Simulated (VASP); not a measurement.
Write the native input for VASP 6.6.1 that does the following.

- Task: single point
- Functional: PBEsol
- Potentials or basis: VASP PAW PBE potentials, release 64 (Sc_sv, Hg)
- Cutoff: 520 eV
- k mesh: 9 × 9 × 9
- Occupations: fermi-dirac, width 0.05 eV
- Spin: no spin polarisation
- Dipole correction: no
- Further INCAR settings: ALGO = Normal; EDIFF = 1e-06; NBANDS = 18

The structure of ScHg lies in POSCAR:

```
ScHg
1.0
    3.4800000000      0.0000000000      0.0000000000
    0.0000000000      3.4800000000      0.0000000000
    0.0000000000      0.0000000000      3.4800000000
Sc Hg
1 1
Direct
    0.5000000000      0.5000000000      0.5000000000
    0.0000000000      0.0000000000      0.0000000000
```

The input as run:

INCAR

```
PREC     = Accurate       # precision mode
ENCUT    = 520            # plane-wave cutoff, eV
EDIFF    = 1E-6           # SCF threshold, eV
ISMEAR   = -1             # smearing method
SIGMA    = 0.05           # smearing width, eV
LREAL    = False          # projectors in reciprocal space
LASPH    = True           # aspherical terms in the spheres
NELM     = 100            # most SCF steps
ALGO     = Normal         # electronic algorithm
ISIF     = 2              # what is computed and relaxed
LWAVE    = False          # write WAVECAR
LCHARG   = False          # write CHGCAR
GGA      = PS             # functional
NBANDS   = 18             # bands
```

KPOINTS

```
regular mesh
0
Gamma
  9 9 9
```

Potentials or basis: VASP PAW PBE potentials, release 64 (Sc_sv, Hg).

The run is started by

```console
$ cat potpaw_PBE.64/Sc_sv/POTCAR potpaw_PBE.64/Hg/POTCAR > POTCAR
$ mpirun -np 1 vasp_std > vasp.out
```

Results of the run:

| Property | Result |
| --- | --- |
| Pressure | -0.7 GPa |
| Band gap on the k mesh | zero (an odd number of electrons rules out a gap without spin polarisation) |

Caveat: the PAW data sets were made with another functional, which shifts forces and pressure a little; spin-orbit coupling is left out, which moves the levels of the heavy elements.

Wall time 20 s on 1 thread of Intel(R) Xeon(R) Platinum 8488C (Sapphire Rapids) (shared host), peak memory 0.17 GiB.
